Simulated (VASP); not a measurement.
# YSF (P6_3/mmc) in VASP: further runs

One crystal, YSF, is run at these levels: PBE, r2SCAN; tasks: electric field gradients.

Program: VASP 6.6.1. These are calculated values, not measurements. Logs are shortened: lines on timing, memory, paths and dates and some standing lists are left out, and cuts for length are marked.

### 1 The structure

Symmetry: P6_3/mmc, No. 194, hexagonal system. Conventional cell: a = 4.062 Å, b = 4.062 Å, c = 16.693 Å, α = 90.00°, β = 90.00°, γ = 120.00°. Y (site symmetry -3m) has 6 S at 2.74 Å as nearest neighbours. Around Y (site symmetry -6m2) lie 6 F at 2.35 Å. S (site symmetry 3m) is surrounded by 4 Y at 2.74 to 2.75 Å. F (site symmetry -6m2) has 3 Y at 2.35 Å and 3 F at 2.35 Å as nearest neighbours. Around F (site symmetry -6m2) lie 3 Y at 2.35 Å and 3 F at 2.35 Å.

### 2 Electric field gradients, PBE

Contents of INCAR:

```
SYSTEM = YSF
  ALGO = Fast
  EDIFF = 1E-8
  ENCUT = 520
  GGA = PE
  ISIF = 2
  ISMEAR = -1
  LASPH = .True.
  LCHARG = .False.
  LEFG = .True.
  LREAL = .False.
  LWAVE = .False.
  NBANDS = 60
  NELM = 100
  PREC = Accurate
  SIGMA = 0.02
```

Contents of KPOINTS:

```
k-points
0
Gamma
  6 6 2
  0 0 0
```

Contents of POSCAR:

```
YSF
1.0
    4.0620020827      0.0000000000      0.0000000000
   -2.0310010414      3.5177969939      0.0000000000
    0.0000000000      0.0000000000     16.6930000000
Y S F
4 4 4
Direct
    0.0000000000      0.0000000000      0.0000000000
    0.0000000000      0.0000000000      0.5000000000
    0.3333333333      0.6666666667      0.2500000000
    0.6666666667      0.3333333333      0.7500000000
    0.3333333333      0.6666666667      0.0852000000
    0.6666666667      0.3333333333      0.5852000000
    0.3333333333      0.6666666667      0.4148000000
    0.6666666667      0.3333333333      0.9148000000
    0.0000000000      0.0000000000      0.2500000000
    0.0000000000      0.0000000000      0.7500000000
    0.3333333333      0.6666666667      0.7500000000
    0.6666666667      0.3333333333      0.2500000000
```

Potentials or basis: VASP PAW PBE potentials, release 64 (Y_sv, S, F).

Launch:

```bash
$ cat potpaw_PBE.64/Y_sv/POTCAR potpaw_PBE.64/S/POTCAR potpaw_PBE.64/F/POTCAR > POTCAR
$ mpirun -np 1 vasp_std > vasp.out
```

OUTCAR:

```text
SYSTEM = YSF
   EDIFF = 1E-8
   ENCUT = 520
   GGA = PE
   ISIF = 2
   ISMEAR = -1
   LASPH = .True.
   LREAL = .False.
   NELM = 100
   PREC = Accurate

 ion  position               nearest neighbor table
   1  0.000  0.000  0.000-   5 2.74   8 2.74   8 2.74   5 2.74   8 2.74   5 2.74
   2  0.000  0.000  0.500-   6 2.74   7 2.74   6 2.74   7 2.74   6 2.74   7 2.74
   3  0.333  0.667  0.250-  12 2.35   9 2.35  12 2.35   9 2.35   9 2.35  12 2.35   5 2.75   7 2.75

   4  0.667  0.333  0.750-  11 2.35  10 2.35  11 2.35  10 2.35  10 2.35  11 2.35   6 2.75   8 2.75

   5  0.333  0.667  0.085-   1 2.74   1 2.74   1 2.74   3 2.75
   6  0.667  0.333  0.585-   2 2.74   2 2.74   2 2.74   4 2.75
   7  0.333  0.667  0.415-   2 2.74   2 2.74   2 2.74   3 2.75
   8  0.667  0.333  0.915-   1 2.74   1 2.74   1 2.74   4 2.75
   9  0.000  0.000  0.250-   3 2.35   3 2.35   3 2.35
  10  0.000  0.000  0.750-   4 2.35   4 2.35   4 2.35
  11  0.333  0.667  0.750-   4 2.35   4 2.35   4 2.35
  12  0.667  0.333  0.250-   3 2.35   3 2.35   3 2.35

  LATTYP: Found a hexagonal cell.
 ALAT       =     4.0620020827
 C/A-ratio  =     4.1095498378

  Lattice vectors:

 A1 = (   4.0620020827,   0.0000000000,   0.0000000000)
 A2 = (  -2.0310010414,   3.5177969939,   0.0000000000)
 A3 = (   0.0000000000,   0.0000000000,  16.6930000000)

Analysis of symmetry for initial positions (statically):
=====================================================================
 Subroutine PRICEL returns:
 Original cell was already a primitive cell.

 Routine SETGRP: Setting up the symmetry group for a
 hexagonal supercell.

 Subroutine GETGRP returns: Found 24 space group operations
 (whereof 12 operations were pure point group operations)
 out of a pool of 24 trial point group operations.

The static configuration has the point symmetry D_3d.
 The point group associated with its full space group is D_6h.

Analysis of symmetry for dynamics (positions and initial velocities):
=====================================================================
 Subroutine PRICEL returns:
 Original cell was already a primitive cell.

 Routine SETGRP: Setting up the symmetry group for a
 hexagonal supercell.

 Subroutine GETGRP returns: Found 24 space group operations
 (whereof 12 operations were pure point group operations)
 out of a pool of 24 trial point group operations.

The dynamic configuration has the point symmetry D_3d.
 The point group associated with its full space group is D_6h.

 Subroutine INISYM returns: Found 24 space group operations
 (whereof 12 operations are pure point group operations),
 and found     1 'primitive' translations

----------------------------------------------------------------------------------------

                                     Primitive cell

  volume of cell :     238.5313

  direct lattice vectors                    reciprocal lattice vectors
     4.062002083  0.000000000  0.000000000     0.246184020  0.142134410  0.000000000
    -2.031001041  3.517796994  0.000000000     0.000000000  0.284268820  0.000000000
     0.000000000  0.000000000 16.693000000     0.000000000  0.000000000  0.059905350

  length of vectors
     4.062002083  4.062002083 16.693000000     0.284268820  0.284268820  0.059905350

  position of ions in fractional coordinates (direct lattice)
     0.000000000  0.000000000  0.000000000
     0.000000000  0.000000000  0.500000000
     0.333333333  0.666666667  0.250000000
     0.666666667  0.333333333  0.750000000
     0.333333333  0.666666667  0.085200000
     0.666666667  0.333333333  0.585200000
     0.333333333  0.666666667  0.414800000
     0.666666667  0.333333333  0.914800000
     0.000000000  0.000000000  0.250000000
     0.000000000  0.000000000  0.750000000
[... 98 lines left out ...]
     AMIX_MAG =   1.60;   BMIX_MAG =  1.00
  volume/ion in A,a.u.               =      19.88       134.14
  Fermi-wavevector in a.u.,A,eV,Ry     =   1.208695  2.284103 19.877352  1.460944
  Thomas-Fermi vector in A             =   2.344295
   LORBIT       =      0    0 simple, 1 ext, 2 COOP (PROOUT), +10 PAW based schemes
   GGA     = PE    functional components
   LHFCALC =     F    Hartree Fock is set to
   AEXX    =    0.0000 exact exchange contribution
   IVDW    =     0    specifies the selected vdW correction
   LEPSILON=     F    determine dielectric tensor
   LRPA    =     F    only Hartree local field effects (RPA)
 non-spin polarized calculation
 RMM-DIIS sequential band-by-band and
  energy-cutoff  :      520.00
  volume of cell :      238.53
 maximum number of plane-waves:      6461
   NGX = 15   NGY = 15   NGZ = 63

 number of electron      96.0000036 magnetization

 Free energy of the ion-electron system (eV)
  ---------------------------------------------------
  ext. energy  EPLUGINS =         0.00000000
  ---------------------------------------------------
  free energy    TOTEN  =       -85.26583662 eV

  energy without entropy =      -85.26583662  energy(sigma->0) =      -85.26583662

 E-fermi :   2.6513     XC(G=0):  -9.4262

 val. band max:        2.1198682017   @ k =   0.0000   0.0000   0.0000
 cond. band min:       4.7233009908   @ k =   0.5000  -0.0000   0.0000
 fundamental gap:      2.6034327890
 Fermi energy:         2.6512782544

 k-point     1 :       0.0000    0.0000    0.0000
  band No.  band energies     occupation
      1     -39.6031      2.00000
      2     -39.6031      2.00000
      3     -39.3190      2.00000
      4     -39.3190      2.00000
      5     -21.1427      2.00000
      6     -21.1427      2.00000
[... 871 lines left out ...]
     59       7.6535      0.00000
     60       7.7052      0.00000

------------------------ aborting loop because EDIFF is reached ----------------------------------------

  FORCE on cell =-STRESS in cart. coord.  units (eV):
  Direction    XX          YY          ZZ          XY          YZ          ZX
  --------------------------------------------------------------------------------------
  -------------------------------------------------------------------------------------
  Total        0.6826529      0.6826529      1.2488546     -0.0000000      0.0000000      0.0000000
  in kB        4.5852729      4.5852729      8.3883618     -0.0000000      0.0000000      0.0000000
  external PRESSURE =       5.8529692 kB  Pullay stress =       0.0000000 kB

 VOLUME and BASIS-vectors are now :
 -----------------------------------------------------------------------------
  energy-cutoff  :      520.00
  volume of cell :      238.53
      direct lattice vectors                 reciprocal lattice vectors
     4.062002083  0.000000000  0.000000000     0.246184020  0.142134410  0.000000000
    -2.031001041  3.517796994  0.000000000     0.000000000  0.284268820  0.000000000
     0.000000000  0.000000000 16.693000000     0.000000000  0.000000000  0.059905350

 POSITION                                       TOTAL-FORCE (eV/Angst)
 -----------------------------------------------------------------------------------
      0.00000      0.00000      0.00000         0.000000      0.000000      0.000000
      0.00000      0.00000      8.34650         0.000000      0.000000      0.000000
     -0.00000      2.34520      4.17325        -0.000000      0.000000      0.000000
      2.03100      1.17260     12.51975         0.000000     -0.000000      0.000000
     -0.00000      2.34520      1.42224        -0.000000     -0.000000      0.052384
      2.03100      1.17260      9.76874        -0.000000      0.000000      0.052384
     -0.00000      2.34520      6.92426         0.000000      0.000000     -0.052384
      2.03100      1.17260     15.27076         0.000000      0.000000     -0.052384
      0.00000      0.00000      4.17325        -0.000000      0.000000      0.000000
      0.00000      0.00000     12.51975         0.000000      0.000000      0.000000
     -0.00000      2.34520     12.51975         0.000000     -0.000000      0.000000
      2.03100      1.17260      4.17325        -0.000000      0.000000      0.000000
 -----------------------------------------------------------------------------------
    total drift:                               -0.000000      0.000000      0.000000

  FREE ENERGIE OF THE ION-ELECTRON SYSTEM (eV)
  ---------------------------------------------------
  free  energy   TOTEN  =       -85.2658366211 eV

  energy  without entropy=      -85.2658366211  energy(sigma->0) =      -85.26583662

 Electric field gradients (V/A^2)
---------------------------------------------------------------------
 ion       V_xx      V_yy      V_zz      V_xy      V_xz      V_yz
---------------------------------------------------------------------
   1     -11.933   -11.933    23.867    -0.000     0.000    -0.000
   2     -11.933   -11.933    23.867    -0.000    -0.000     0.000
   3     -22.644   -22.644    45.288     0.000    -0.000    -0.000
   4     -22.644   -22.644    45.288     0.000    -0.000    -0.000
   5      -4.227    -4.226     8.453     0.001     0.000    -0.000
   6      -4.227    -4.226     8.453     0.001    -0.000     0.000
   7      -4.227    -4.226     8.453     0.001    -0.000     0.000
   8      -4.227    -4.226     8.453     0.001     0.000    -0.000
   9       5.900     5.890   -11.790    -0.009     0.000     0.000
  10       5.900     5.890   -11.790    -0.009     0.000     0.000
  11       6.360     6.350   -12.710    -0.009     0.000     0.000
  12       6.360     6.350   -12.710    -0.009     0.000     0.000
---------------------------------------------------------------------

 Electric field gradients after diagonalization (V/A^2)
 (convention: |V_zz| > |V_xx| > |V_yy|)
----------------------------------------------------------------------
 ion       V_xx      V_yy      V_zz     asymmetry (V_yy - V_xx)/ V_zz
----------------------------------------------------------------------
   1     -11.933   -11.933    23.867       0.000
   2     -11.933   -11.933    23.867       0.000
   3     -22.644   -22.644    45.288       0.000
   4     -22.644   -22.644    45.288       0.000
   5      -4.227    -4.226     8.453       0.000
   6      -4.227    -4.226     8.453       0.000
   7      -4.227    -4.226     8.453       0.000
   8      -4.227    -4.226     8.453       0.000
   9       5.906     5.884   -11.790       0.002
  10       5.906     5.884   -11.790       0.002
  11       6.366     6.344   -12.710       0.002
  12       6.366     6.344   -12.710       0.002
----------------------------------------------------------------------

           NMR quadrupolar parameters

 Cq : quadrupolar parameter    Cq=e*Q*V_zz/h
 eta: asymmetry parameters     (V_yy - V_xx)/ V_zz
 Q  : nuclear electric quadrupole moment in mb (millibarn)
----------------------------------------------------------------------
 ion       Cq(MHz)       eta       Q (mb)
----------------------------------------------------------------------
   1       0.058       0.000       1.000
   2       0.058       0.000       1.000
   3       0.110       0.000       1.000
   4       0.110       0.000       1.000
   5       0.020       0.000       1.000
   6       0.020       0.000       1.000
   7       0.020       0.000       1.000
   8       0.020       0.000       1.000
   9      -0.029       0.002       1.000
  10      -0.029       0.002       1.000
  11      -0.031       0.002       1.000
  12      -0.031       0.002       1.000
----------------------------------------------------------------------
```

It took 5.5 min on 1 thread of Intel Xeon 6975P-C (Granite Rapids), shared host; peak memory 0.43 GiB.

Results:

```yaml
Free_energy: -85.2658 eV
Pressure: 0.6 GPa
Largest_force: 0.052 eV/Å
Band_gap_on_the_k_mesh: 2.60 eV, indirect (least direct gap 3.31 eV)
```

Forces in eV/Å, atoms in the order of the input:
```
Y    0.000  0.000  0.000
Y    0.000  0.000  0.000
Y    0.000  0.000  0.000
Y    0.000  0.000  0.000
S    0.000  0.000  0.052
S    0.000  0.000  0.052
S    0.000  0.000 -0.052
S    0.000  0.000 -0.052
F    0.000  0.000  0.000
F    0.000  0.000  0.000
F    0.000  0.000  0.000
F    0.000  0.000  0.000
```

Electric field gradients, principal values (V/Å²):
```
atom      Vxx      Vyy      Vzz
 1 Y  -11.933  -11.933   23.867
 2 Y  -11.933  -11.933   23.867
 3 Y  -22.644  -22.644   45.288
 4 Y  -22.644  -22.644   45.288
 5 S   -4.226   -4.227    8.453
 6 S   -4.226   -4.227    8.453
 7 S   -4.226   -4.227    8.453
 8 S   -4.226   -4.227    8.453
 9 F    5.884    5.906  -11.790
10 F    5.884    5.906  -11.790
11 F    6.344    6.366  -12.710
12 F    6.344    6.366  -12.710
```

### 3 Electric field gradients, r2SCAN

Changes to POSCAR since step 2:

```diff
@@ -12,6 +12,6 @@
     0.6666666667      0.3333333333      0.7500000000
-    0.3333333333      0.6666666667      0.0852000000
-    0.6666666667      0.3333333333      0.5852000000
-    0.3333333333      0.6666666667      0.4148000000
-    0.6666666667      0.3333333333      0.9148000000
+    0.3333333333      0.6666666667      0.0854595130
+    0.6666666667      0.3333333333      0.5854595130
+    0.3333333333      0.6666666667      0.4145404870
+    0.6666666667      0.3333333333      0.9145404870
     0.0000000000      0.0000000000      0.2500000000
```

Contents of INCAR.step1:

```
SYSTEM = YSF
  PREC = Accurate
  ENCUT = 520
  ISMEAR = -1
  SIGMA = 0.02
  LREAL = .False.
  LASPH = .True.
  NELM = 100
  NBANDS = 60
  GGA = PE
  ALGO = Normal
  EDIFF = 1E-4
  LWAVE = .True.
  LCHARG = .False.
```

Contents of INCAR.step2:

```
SYSTEM = YSF
  PREC = Accurate
  ENCUT = 520
  EDIFF = 1E-8
  ISMEAR = -1
  SIGMA = 0.02
  LREAL = .False.
  LASPH = .True.
  NELM = 100
  ALGO = Normal
  ISIF = 2
  LWAVE = .False.
  LCHARG = .False.
  METAGGA = R2SCAN
  LMIXTAU = .True.
  LEFG = .True.
  NBANDS = 60
  ISTART = 1
```

Contents of KPOINTS:

```
regular mesh
0
Gamma
  6 6 2
  0 0 0
```

Potentials or basis: VASP PAW PBE potentials, release 64 (Y_sv, S, F).

Launch:

```bash
$ cat potpaw_PBE.64/Y_sv/POTCAR potpaw_PBE.64/S/POTCAR potpaw_PBE.64/F/POTCAR > POTCAR
$ cp INCAR.step1 INCAR
$ mpirun -np 1 vasp_std > vasp.out
$ cp INCAR.step2 INCAR
$ mpirun -np 1 vasp_std > vasp.out
```

OUTCAR:

```text
SYSTEM = YSF
   PREC = Accurate
   ENCUT = 520
   EDIFF = 1E-8
   ISMEAR = -1
   LREAL = .False.
   LASPH = .True.
   NELM = 100
   ISIF = 2
   METAGGA = R2SCAN
   ISTART = 1

 ion  position               nearest neighbor table
   1  0.000  0.000  0.000-   5 2.75   8 2.75   8 2.75   5 2.75   8 2.75   5 2.75
   2  0.000  0.000  0.500-   6 2.75   7 2.75   6 2.75   7 2.75   6 2.75   7 2.75
   3  0.333  0.667  0.250-  12 2.35   9 2.35  12 2.35   9 2.35   9 2.35  12 2.35   5 2.75   7 2.75

   4  0.667  0.333  0.750-  11 2.35  10 2.35  11 2.35  10 2.35  10 2.35  11 2.35   6 2.75   8 2.75

   5  0.333  0.667  0.085-   1 2.75   1 2.75   1 2.75   3 2.75
   6  0.667  0.333  0.585-   2 2.75   2 2.75   2 2.75   4 2.75
   7  0.333  0.667  0.415-   2 2.75   2 2.75   2 2.75   3 2.75
   8  0.667  0.333  0.915-   1 2.75   1 2.75   1 2.75   4 2.75
   9  0.000  0.000  0.250-   3 2.35   3 2.35   3 2.35
  10  0.000  0.000  0.750-   4 2.35   4 2.35   4 2.35
  11  0.333  0.667  0.750-   4 2.35   4 2.35   4 2.35
  12  0.667  0.333  0.250-   3 2.35   3 2.35   3 2.35

  LATTYP: Found a hexagonal cell.
 ALAT       =     4.0620020827
 C/A-ratio  =     4.1095498378

  Lattice vectors:

 A1 = (   4.0620020827,   0.0000000000,   0.0000000000)
 A2 = (  -2.0310010414,   3.5177969939,   0.0000000000)
 A3 = (   0.0000000000,   0.0000000000,  16.6930000000)
[... 1123 lines left out ...]
   3     -21.570   -21.570    43.140     0.000    -0.000    -0.000
   4     -21.570   -21.570    43.140     0.000    -0.000    -0.000
   5      -2.954    -2.954     5.908     0.001     0.000    -0.000
   6      -2.954    -2.954     5.908     0.001    -0.000     0.000
   7      -2.954    -2.954     5.908     0.001    -0.000     0.000
   8      -2.954    -2.954     5.908     0.001     0.000    -0.000
   9       3.727     3.716    -7.443    -0.009     0.000     0.000
  10       3.727     3.716    -7.443    -0.009     0.000     0.000
  11       4.216     4.205    -8.421    -0.009     0.000     0.000
  12       4.216     4.205    -8.421    -0.009     0.000     0.000
---------------------------------------------------------------------

 Electric field gradients after diagonalization (V/A^2)
 (convention: |V_zz| > |V_xx| > |V_yy|)
----------------------------------------------------------------------
 ion       V_xx      V_yy      V_zz     asymmetry (V_yy - V_xx)/ V_zz
----------------------------------------------------------------------
   1     -12.178   -12.178    24.355       0.000
   2     -12.178   -12.178    24.355       0.000
   3     -21.570   -21.570    43.140       0.000
   4     -21.570   -21.570    43.140       0.000
   5      -2.954    -2.953     5.908       0.000
   6      -2.954    -2.953     5.908       0.000
   7      -2.954    -2.953     5.908       0.000
   8      -2.954    -2.953     5.908       0.000
   9       3.732     3.711    -7.443       0.003
  10       3.732     3.711    -7.443       0.003
  11       4.221     4.200    -8.421       0.003
  12       4.221     4.200    -8.421       0.003
----------------------------------------------------------------------

           NMR quadrupolar parameters

 Cq : quadrupolar parameter    Cq=e*Q*V_zz/h
 eta: asymmetry parameters     (V_yy - V_xx)/ V_zz
 Q  : nuclear electric quadrupole moment in mb (millibarn)
----------------------------------------------------------------------
 ion       Cq(MHz)       eta       Q (mb)
----------------------------------------------------------------------
   1       0.059       0.000       1.000
   2       0.059       0.000       1.000
   3       0.104       0.000       1.000
   4       0.104       0.000       1.000
   5       0.014       0.000       1.000
   6       0.014       0.000       1.000
   7       0.014       0.000       1.000
   8       0.014       0.000       1.000
   9      -0.018       0.003       1.000
  10      -0.018       0.003       1.000
  11      -0.020       0.003       1.000
  12      -0.020       0.003       1.000
----------------------------------------------------------------------
```

It took 13 min on 1 thread of Intel Xeon 6975P-C (Granite Rapids), shared host; peak memory 0.47 GiB.

Results:

```yaml
Free_energy: -165.3864 eV
Pressure: -0.7 GPa
Largest_force: 0.046 eV/Å
Band_gap_on_the_k_mesh: 3.05 eV, indirect (least direct gap 3.78 eV)
```

Forces on the atoms (eV/Å):
```
Y    0.000  0.000  0.000
Y    0.000  0.000  0.000
Y    0.000  0.000  0.000
Y    0.000  0.000  0.000
S    0.000  0.000  0.046
S    0.000  0.000  0.046
S    0.000  0.000 -0.046
S    0.000  0.000 -0.046
F    0.000  0.000  0.000
F    0.000  0.000  0.000
F    0.000  0.000  0.000
F    0.000  0.000  0.000
```

Electric field gradients, principal values (V/Å²):
| atom | Vxx | Vyy | Vzz |
| --- | --- | --- | --- |
| 1 Y | -12.178 | -12.178 | 24.355 |
| 2 Y | -12.178 | -12.178 | 24.355 |
| 3 Y | -21.570 | -21.570 | 43.140 |
| 4 Y | -21.570 | -21.570 | 43.140 |
| 5 S | -2.953 | -2.954 | 5.908 |
| 6 S | -2.953 | -2.954 | 5.908 |
| 7 S | -2.953 | -2.954 | 5.908 |
| 8 S | -2.953 | -2.954 | 5.908 |
| 9 F | 3.711 | 3.732 | -7.443 |
| 10 F | 3.711 | 3.732 | -7.443 |
| 11 F | 4.200 | 4.221 | -8.421 |
| 12 F | 4.200 | 4.221 | -8.421 |

Caveat: the PAW data sets were made with another functional, which shifts forces and pressure a little. r2SCAN opens gaps a little over a GGA but as a rule still falls short of measured ones.
